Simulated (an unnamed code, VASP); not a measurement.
**Ni3Sn2S2 in two plane-wave programs**

Wanted: the spread between two codes on one cell, functional and k mesh. The structure shown is the end of the unnamed-code relaxation below.

Main program and level: unnamed code; plane waves, with VASP 6.6.1 beside it; single point at PBE.

## (1) The starting structure

Symmetry: R-3m, No. 166, trigonal system. Conventional cell: a = 5.558 Å, b = 5.558 Å, c = 13.222 Å, α = 90.00°, β = 90.00°, γ = 120.00°. Nearest to Sn lie 6 Ni at 2.78 Å and 2 S at 2.93 Å. Nearest to Sn lie 6 Ni at 2.73 Å. Nearest to Ni lie 2 S at 2.18 Å. S has 3 Ni at 2.18 Å and 1 Sn at 2.93 Å nearest. Farther neighbours and most contacts between anions are not listed.

## (2) the unnamed code: relaxation, PBE

The unnamed code runs on its default PAW (the set named soft_2) files.

This run makes the geometry at which the two programs are then compared.

input.yaml reads:

```yaml
crystal:
  lattice:
    - [2.72972395, 1.5760068573, 4.3895359142]
    - [-2.72972395, 1.5760068573, 4.3895359142]
    - [0.0, -3.1520137147, 4.3895359142]
  atoms:
    - { symbol: Sn, position: [0.0, 0.0, 0.0] }
    - { symbol: Sn, position: [0.5, 0.5, 0.5] }
    - { symbol: Ni, position: [0.5, 0.5, 0.0] }
    - { symbol: Ni, position: [0.5, 0.0, 0.5] }
    - { symbol: Ni, position: [0.0, 0.5, 0.5] }
    - { symbol: S, position: [0.785, 0.785, 0.785] }
    - { symbol: S, position: [0.215, 0.215, 0.215] }
kpoints:
  mp_grid: { grid: [10, 10, 10] }
scf:
  occupations: { method: fermi_dirac, width: 0.08 }
hamiltonian:
  xc: pbe
  pseudopotentials: { kind: paw }
output:
  forces: true
relax:
  f_tol: 0.01
  max_steps: 50
  cell: {}
```

Launch:

```sh
$ dft run input.yaml --threads 4 --pin off --max-ram 8192MiB --backend cpu --events-out ev --progress --plain --runs-dir out
```

Numbers of over 12 decimals in the logs are rounded to 6 here.

Log:

```text
Engine: dft, aarch64-unknown-linux-gnu
Pseudopotentials: kind: paw
Pseudopotential: Sn, paw, valence charge 14, recommended cutoff 420 eV (normal), Sn.paw
Pseudopotential: Ni, paw, valence charge 18, recommended cutoff 420 eV (normal), Ni.paw
Pseudopotential: S, paw, valence charge 6, recommended cutoff 420 eV (normal), S.paw
Functional definition: PBE
  parameter kappa = 0.804
  parameter beta = 0.066725
  exchange = pbe_x(kappa = kappa, mu = beta*pi^2/3)
  correlation = pbe_c(beta = beta)
Crystal: 7 atoms, lattice volume = 113.304 Å³
Basis set: ecut = 420 eV, 2193 PW (Γ), exchange–correlation on 80×80×80 points (8 copies of the dense FFT grid, shifted against one another)
Bands: 57, of which v1, the nominal top of the filled ones, is band 47 counted from 1 (46 counted from 0)
Symmetry: 12 space group operations
Space group: R-3m (ITA 166), of the structure as read, at distance tolerance 4.8e-5 Å
k-points: 116 of 1000
Non-local potential: Sn, projectors of the file, l = 0: 2, l = 1: 2, l = 2: 2, l = 3: 2
Non-local potential: Ni, projectors of the file, l = 0: 3, l = 1: 2, l = 2: 3, l = 3: 1
Non-local potential: S, projectors of the file, l = 0: 2, l = 1: 2, l = 2: 2
PAW form: soft (Blöchl's): semilocal exchange-correlation on the pseudo side does not see the compensation charge
PAW one-centre angular grid: Sn, 590 points (default); XC on 64 Gauss nodes
PAW one-centre angular grid: Ni, 590 points (default); XC on 64 Gauss nodes
PAW one-centre angular grid: S, 110 points (default); XC on 64 Gauss nodes
Initial density: superposition of atomic densities (neutral atoms: chi_scale 0, normalization atom), corrected by the library's trained network
Initial wavefunctions: pseudopotential atomic-orbital guess
Functional: x = pbe(κ = 0.804, μ = 0.219515), c = pbe(β = 0.066725)
SCF iter   1: F=—  HF=-31374.321540 eV  |F-HF|=—  |Δ(HF+E_count)|=         —  Δρ=3.58e-3  dr2=6.46e-3  ethr=1.77e-3  ⟨swp⟩=7.0  Hψ=25965  notcnv=0  defer=74
preconditioner: auto → Kerker (q_TF=auto, 2.645 Å⁻¹)  [metal: Δε(μ)=0.010 eV  Ē_g=12.721 eV  σ=0.080 eV  W_gap=0.03  n_scr=26 (ndim 8)  ℏωp=29.2 eV  f_vac=0.000  D(μ)=3.69/eV (n_scr^D=26)]
SCF iter   2: F=—  HF=-31374.321027 eV  |F-HF|=—  |Δ(HF+E_count)|=   5.12e-4  Δρ=1.37e-3  dr2=5.02e-4  ethr=6.87e-6  ⟨swp⟩=2.0  Hψ=13038  notcnv=0  defer=122
SCF iter   3: F=—  HF=-31374.321388 eV  |F-HF|=—  |Δ(HF+E_count)|=   3.61e-4  Δρ=5.52e-4  dr2=1.53e-4  ethr=5.34e-7  ⟨swp⟩=2.0  Hψ=8426  notcnv=0  defer=122
SCF iter   4: F=—  HF=-31374.321485 eV  |F-HF|=—  |Δ(HF+E_count)|=   9.70e-5  Δρ=1.09e-4  dr2=1.71e-5  ethr=1.63e-7  ⟨swp⟩=2.7  Hψ=9539  notcnv=0  defer=122
SCF iter   5: F=—  HF=-31374.321474 eV  |F-HF|=—  |Δ(HF+E_count)|=   1.15e-5  Δρ=3.63e-5  dr2=2.74e-6  ethr=1.82e-8  ⟨swp⟩=2.4  Hψ=9245  notcnv=0  defer=122
SCF iter   6: F=—  HF=-31374.321474 eV  |F-HF|=—  |Δ(HF+E_count)|=   2.72e-7  Δρ=2.05e-5  dr2=3.72e-7  ethr=2.91e-9  ⟨swp⟩=2.0  Hψ=9076  notcnv=0  defer=122
SCF iter   7: F=-31374.321474 eV  HF=-31374.321474 eV  |F-HF|=8.87e-9  |Δ(HF+E_count)|=   6.83e-8  Δρ=4.23e-6  dr2=1.68e-8  ethr=1.06e-10  ⟨swp⟩=4.2  Hψ=23591  notcnv=0
SCF 1 converged in 7 iterations: F = -31374.321474 eV  dr2 = 1.68e-8
  greatest PAW one-centre occupation: 1.001 electrons in one spin orbital (limit 2), on the Ni atom at site 2 (counted from 0), in its partial waves of l = 1
relax step   1: F+E_penalty+E_count = -31374.32147354 eV  Δ(F+E_penalty+E_count) = +0.000e0 eV  max|allowed force component| = 7.332e-1 eV/Å  Δτ_max = 0.0000 Å  P = +1.413 GPa  Ω = 113.304 Å³  (7 SCF iters, dr2 threshold 1.00e-7 eV, accepted)
[...]
relax step   3: F+E_penalty+E_count = -31374.39634243 eV  Δ(F+E_penalty+E_count) = -1.222e-2 eV  max|allowed force component| = 9.709e-2 eV/Å  Δτ_max = 0.0051 Å  P = -0.370 GPa  Ω = 117.984 Å³  energy of the carried Pulay correction = -1.598e-3 eV  (6 SCF iters, dr2 threshold 7.00e-7 eV, accepted)
[...]
relax step   4: F+E_penalty+E_count = -31374.40096746 eV  Δ(F+E_penalty+E_count) = -4.625e-3 eV  max|allowed force component| = 4.940e-3 eV/Å  Δτ_max = 0.0042 Å  P = +0.144 GPa  Ω = 117.728 Å³  energy of the carried Pulay correction = -1.513e-3 eV  (6 SCF iters, dr2 threshold 7.00e-7 eV, accepted)
[...]
relax step   5: F+E_penalty+E_count = -31374.40099510 eV  Δ(F+E_penalty+E_count) = -2.764e-5 eV  max|allowed force component| = 2.677e-5 eV/Å  Δτ_max = 0.0011 Å  P = +0.015 GPa  Ω = 117.927 Å³  energy of the carried Pulay correction = -1.579e-3 eV  (6 SCF iters, dr2 threshold 5.34e-8 eV, accepted)
[...]
relax step   6: F+E_penalty+E_count = -31374.40239446 eV  Δ(F+E_penalty+E_count) = -1.399e-3 eV  max|allowed force component| = 1.341e-4 eV/Å  Δτ_max = 0.0000 Å  P = +0.007 GPa  Ω = 117.927 Å³  stress off target by 9.29e-3 GPa  SCF on the basis re-selected at this cell (its energy is not comparable with the rows above)  (6 SCF iters)
basis re-selected at this cell: Δ(F+E_penalty+E_count) = -1.399e-3 eV, ΔP = -0.008 GPa vs the last step (what re-selecting the basis moved, of the pressure what is left beyond the Pulay correction that the steps carried, after the strain that the cell walked since its last selection, with what the two solves' SCF thresholds leave and, on support functions, any second-order correction that the steps lacked; it is no m [...]
SCF converged after 6 iterations
Free energy (F): -31374.402394 eV
Harris-Foulkes:  -31374.402394 eV  (|F-HF|=7.28e-12)
Internal energy: -31374.325661 eV  (E = F + TS)
E sigma→0 (E₀):  -31374.364028 eV
Entropy (-TS):   -0.076734 eV (-10.962 meV/atom)
Fermi energy:    12.586955 eV
--- Per-component energies (eV) ---
  E_band       = -1212.747062
  E_kinetic    = 1441.843475
  E_local      = -16205.843557  (includes V_loc(G=0)·N_el)
  E_nonlocal   = 1912.469569
  E_hartree    = 7327.132384
  E_xc         = -1214.478812
  E_vxc        = -696.122149  (∫ρ·V_xc dr)
  E_paw        = -14375.019391  (= ΣΔE_a)
  E_vpaw       = -2319.361432  (= ΣTr[D̂ρ^β])
  E_aug_tail   = 0.001512  (compensation charges beyond the density's cutoff)
  E_ewald      = -10260.430843
  E_smearing   = -0.076734  (= −TS)
  E_closure    = 0.000000  (closes the sum)
  Σ components = -31374.402394   (vs F -31374.402394, Δ=0.00e0)
--- Forces (eV/Å), atoms counted from 1 ---
  atom   1  Sn     0.00000000     0.00000000    -0.00000000
  atom   2  Sn     0.00000000     0.00000000     0.00000000
  atom   3  Ni    -0.00000000    -0.00000000    -0.00000000
  atom   4  Ni     0.00000000     0.00000000     0.00000000
  atom   5  Ni     0.00000000     0.00000000     0.00000000
  atom   6  S     -0.00000000     0.00000000    -0.00013412
  atom   7  S      0.00000000    -0.00000000     0.00013412
  max |Σ_I F_I| component: 9.25e-18 eV/Å
--- Stress (GPa, compression-positive) ---
        0.009294       0.000000      -0.000000
        0.000000       0.009294       0.000000
       -0.000000       0.000000       0.002940
  P = ⅓ Tr σ = 0.0072 GPa (0.072 kbar)
--- Relaxed structure (5 steps of the walk, 5 accepted, 1 SCFs on fresh bases) ---
  F+E_penalty+E_count = -31374.40239446 eV   max|allowed force component| = 1.341e-4 eV/Å   (the final SCF, on the basis selected at the relaxed cell)
  cell:  # Å, volume = 117.9271 Å³
    - [2.779250, 1.604601, 4.407252]
    - [-2.779250, 1.604601, 4.407252]
    - [0, -3.209201, 4.407252]
  atoms:
    - { symbol: Sn, position: [0, 0, 0] }
    - { symbol: Sn, position: [0.500000, 0.500000, 0.5] }
    - { symbol: Ni, position: [0.5, 0.5, 0.0] }
    - { symbol: Ni, position: [0.500000, -5.551115123125783e-17, 0.500000] }
    - { symbol: Ni, position: [-5.551115123125783e-17, 0.500000, 0.500000] }
    - { symbol: S, position: [0.778741, 0.778741, 0.778741] }
    - { symbol: S, position: [0.221259, 0.221259, 0.221259] }
```

It took 69 s on 4 threads of Arm Neoverse V1, shared host; peak memory 0.9 GiB.

## (3) VASP: single point, PBE

The same cell, functional, mesh and smearing now go to VASP, with its own data sets and cutoff.

Lines of VASP's logs that name or quote its potential files are left out.

INCAR reads:

```
SYSTEM = Ni3Sn2S2
PREC = Accurate
ENCUT = 400
EDIFF = 1E-06
NELM = 100
ISMEAR = -1
SIGMA = 0.08
LREAL = .FALSE.
ALGO = Normal
GGA = PE
NBANDS = 43
LASPH = .TRUE.
LORBIT = 11
LWAVE = .FALSE.
LCHARG = .FALSE.
KPAR = 2
ISIF = 2
```

POSCAR reads:

```
Ni3Sn2S2
1.0
    2.7792496724      1.6046005465      4.4072516873
   -2.7792496724      1.6046005465      4.4072516873
    0.0000000000     -3.2092010930      4.4072516873
Sn Ni S
2 3 2
Direct
    0.0000000000      0.0000000000      0.0000000000
    0.5000000000      0.5000000000      0.5000000000
    0.5000000000      0.5000000000      0.0000000000
    0.5000000000      0.0000000000      0.5000000000
    0.0000000000      0.5000000000      0.5000000000
    0.7787408225      0.7787408225      0.7787408225
    0.2212591775      0.2212591775      0.2212591775
```

KPOINTS reads:

```
Automatic mesh
0
Gamma
10 10 10
0 0 0
```

The projector-augmented-wave data sets are Sn_d, Ni and S (PBE family, release 64).

Launch:

```sh
$ mpirun -np 2 vasp_std
```

Log:

```text
[banner, memory and clock lines left out]
running    2 mpi-ranks, on    1 nodes
 distrk:  each k-point on    1 cores,    2 groups
 distr:  one band on    1 cores,    1 groups

 POSCAR found type information on POSCAR SnNiS
 POSCAR found :  3 types and       7 ions
 LDA part: xc-table for (Slater+PW92), standard interpolation
 POSCAR, INCAR and KPOINTS ok, starting setup
 FFT: planning ... GRIDC
 FFT: planning ... GRID_SOFT
 FFT: planning ... GRID
 WAVECAR not read
 entering main loop
       N       E                     dE             d eps       ncg     rms          rms(c)
DAV:   1     0.625477995736E+03    0.62548E+03   -0.27179E+04 10067   0.197E+03
DAV:   2     0.602631310708E+02   -0.56521E+03   -0.54968E+03  9976   0.510E+02
DAV:   3    -0.316755150195E+02   -0.91939E+02   -0.89382E+02 10870   0.195E+02
DAV:   4    -0.377613794536E+02   -0.60859E+01   -0.59828E+01 11456   0.511E+01
DAV:   5    -0.379634287907E+02   -0.20205E+00   -0.20168E+00 12489   0.915E+00    0.206E+01
DAV:   6    -0.425508899814E+02   -0.45875E+01   -0.53281E+01 11143   0.885E+01    0.266E+01
DAV:   7    -0.350368710728E+02    0.75140E+01   -0.19936E+01 11312   0.692E+01    0.658E+00
DAV:   8    -0.352056299818E+02   -0.16876E+00   -0.40179E+00 13856   0.137E+01    0.425E+00
DAV:   9    -0.350773127048E+02    0.12832E+00   -0.69968E-01 12027   0.962E+00    0.711E-01
DAV:  10    -0.350789820236E+02   -0.16693E-02   -0.43018E-02 10952   0.145E+00    0.646E-01
DAV:  11    -0.350782925598E+02    0.68946E-03   -0.31309E-03 13894   0.444E-01    0.364E-01
DAV:  12    -0.350781617346E+02    0.13083E-03   -0.13062E-03 13774   0.285E-01    0.804E-02
DAV:  13    -0.350781912562E+02   -0.29522E-04   -0.25597E-04 11574   0.102E-01    0.682E-02
DAV:  14    -0.350781944406E+02   -0.31844E-05   -0.16252E-05 10965   0.207E-02    0.312E-02
DAV:  15    -0.350781949579E+02   -0.51735E-06   -0.94513E-06 12124   0.271E-02
   1 F= -.35078195E+02 E0= -.35040051E+02  d E =-.762873E-01
```

Hardware: 2 MPI ranks of AMD EPYC 9R45 (Zen 5), shared host.

From OUTCAR (step 3):

```text
ion  position               nearest neighbor table
   1  0.000  0.000  0.000-   4 2.78   5 2.78   5 2.78   4 2.78   3 2.78   3 2.78   6 2.93   7 2.93

  LATTYP: Found a trigonal (rhomboedric) cell.
 ALAT       =     5.4518656523
 COS(alpha) =     0.4802496008

 Subroutine GETGRP returns: Found 12 space group operations
 (whereof 12 operations were pure point group operations)

The static configuration has the point symmetry D_3d.

 Found    116 irreducible k-points:

   k-points           NKPTS =    116   k-points in BZ     NKDIM =    116   number of bands    NBANDS=     43

   dimension x,y,z NGX =    36 NGY =   36 NGZ =   36
   dimension x,y,z NGXF=    72 NGYF=   72 NGZF=   72

   ENCUT  =  400.0 eV  29.40 Ry    5.42 a.u.   8.89  8.89  8.89*2*pi/ulx,y,z

   NELECT =      70.0000    total number of electrons

 k-points in reciprocal lattice and weights: Automatic mesh
   0.00000000  0.00000000  0.00000000       0.001
   0.10000000  0.00000000  0.00000000       0.006
   0.20000000  0.00000000  0.00000000       0.006
   0.30000000  0.00000000  0.00000000       0.006
   0.40000000  0.00000000  0.00000000       0.006
   0.50000000 -0.00000000  0.00000000       0.003
   0.10000000  0.10000000  0.00000000       0.006
   0.20000000  0.10000000  0.00000000       0.012
   0.30000000  0.10000000  0.00000000       0.012
[...]
-0.40000000  0.50000000  0.40000000       0.006
   0.50000000  0.50000000  0.50000000       0.001

 average (electrostatic) potential at core
       1 -98.6825       2 -98.7754       3 -82.9817       4 -82.9817       5 -82.9817
       6 -83.9018       7 -83.9018

 E-fermi :   8.4577

 k-point     1 :       0.0000    0.0000    0.0000
  band No.  band energies     occupation
    ...
     33       7.1129      2.00000
     34       7.7121      1.99982
     35       7.9545      1.99629
     36       8.1642      1.95023
     37       8.1642      1.95023
     38       8.5757      0.37229
     39      11.4575      0.00000
     40      11.4575      0.00000
     41      11.7233      0.00000
     42      11.7233      0.00000
    ...

 k-point     2 :       0.1000    0.0000    0.0000
  band No.  band energies     occupation
    ...
     33       7.1514      2.00000
     34       7.7478      1.99972
     35       8.0407      1.98915
     36       8.2057      1.91772
     37       8.3690      1.50354
     38       8.6381      0.18973
     39      11.2185      0.00000
     40      11.2414      0.00000
     41      11.8077      0.00000
     42      12.0907      0.00000
    ...

 k-point     3 :       0.2000    0.0000    0.0000
  band No.  band energies     occupation
    ...
     32       7.1596      2.00000
     33       7.2367      2.00000
     34       7.8601      1.99886
     35       8.0506      1.98774
     36       8.3547      1.56725
     37       8.7793      0.03523
     38       9.1321      0.00044
     39      10.7808      0.00000
     40      11.0054      0.00000
     41      11.8398      0.00000
    ...

  Total       -0.1170172     -0.1170172     -0.0240720      0.0000000      0.0000000     -0.0000000
  in kB       -1.5898149     -1.5898149     -0.3270463      0.0000000      0.0000000     -0.0000000
  external PRESSURE =      -1.1688920 kB  Pullay stress =       0.0000000 kB

  energy-cutoff  :      400.00
  volume of cell :      117.93
      direct lattice vectors                 reciprocal lattice vectors
     2.779249672  1.604600546  4.407251687     0.179904672  0.103868011  0.075632924
    -2.779249672  1.604600546  4.407251687    -0.179904672  0.103868011  0.075632924
     0.000000000 -3.209201093  4.407251687     0.000000000 -0.207736021  0.075632924

 POSITION                                       TOTAL-FORCE (eV/Angst)
 -----------------------------------------------------------------------------------
      0.00000      0.00000      0.00000         0.000000     -0.000000     -0.000000
      0.00000      0.00000      6.61088        -0.000000     -0.000000     -0.000000
      0.00000      1.60460      4.40725        -0.000000      0.000000     -0.000000
      1.38962     -0.80230      4.40725         0.000000      0.000000     -0.000000
     -1.38962     -0.80230      4.40725         0.000000     -0.000000     -0.000000
      0.00000      0.00000     10.29632         0.000000     -0.000000      0.007186
      0.00000      0.00000      2.92543         0.000000      0.000000     -0.007186
 -----------------------------------------------------------------------------------
    total drift:                               -0.000000     -0.000000      0.000000

  FREE ENERGIE OF THE ION-ELECTRON SYSTEM (eV)
  ---------------------------------------------------
  free  energy   TOTEN  =       -35.0781949579 eV

  energy  without entropy=      -35.0019076675  energy(sigma->0) =      -35.04005131

 total charge
# of ion       s       p       d       tot
------------------------------------------
    1        1.262   0.891  10.008  12.161
    2        1.241   0.922  10.009  12.172
    3        0.431   0.489   8.460   9.380
    4        0.431   0.489   8.460   9.380
    5        0.431   0.489   8.460   9.380
    6        1.338   2.344   0.000   3.682
    7        1.338   2.344   0.000   3.682
--------------------------------------------------
tot          6.471   7.968  45.398  59.837

[... 3 further parts left out ...]
```

This run has no spin polarisation, although Ni can carry a moment.

## (4) Side by side

Known differences besides the PAW data sets themselves: the data sets hold 94 valence electrons in the unnamed code (default PAW (the set named soft_2) files) and 70 in VASP; the cutoff is 420 eV in the unnamed code and 400 eV in VASP; the unnamed code's pressure holds a Pulay correction, VASP's none. Total energies have different zeros and are not compared.

The two programs side by side:

```tsv
quantity	unnamed code	VASP	difference
pressure (GPa)	0.01	-0.12	+0.12
```

At this near-relaxed geometry the largest component of a force difference is 7 meV/Å.

## (5) Further runs

How far does this hang on the set-up? Further runs change one program's set-up at a time, as the table lists.

```tsv
run	difference in pressure (GPa)
as above	0.12
VASP with the data sets Sn_d_GW, Ni_sv_GW and S_GW and a cutoff of 630 eV	0.83
VASP with the data sets Sn_d, Ni and S_h and a cutoff of 650 eV	-0.071
```

## (6) Outcome

```json
{"difference in pressure (single point, PBE)": "0.12 GPa"}
```

**Reading.** The difference in pressure is 0.12 GPa (single point, PBE), within the 1 GPa picked in this series as the mark of a large difference. For single point, PBE: VASP with the data sets Sn_d, Ni and S_h and a cutoff of 650 eV turns the difference in pressure from 0.12 to -0.071 GPa, so VASP's own sets bracket the unnamed code's value. How closely two codes agree says nothing of how well the functional describes the real material.

[Lines on the potential files, build, host, timing and source positions are cut from VASP's logs without a mark.]

[Logs are printed without paths, hosts, clocks, repeated set-up lines and the standing remarks that a program may print on its own settings, such as how far it seeks lower states.]

[Hosts, paths, dates, database ids (printed as entryN), source tags and the programs' standing remarks are cut or masked in the printed files.]
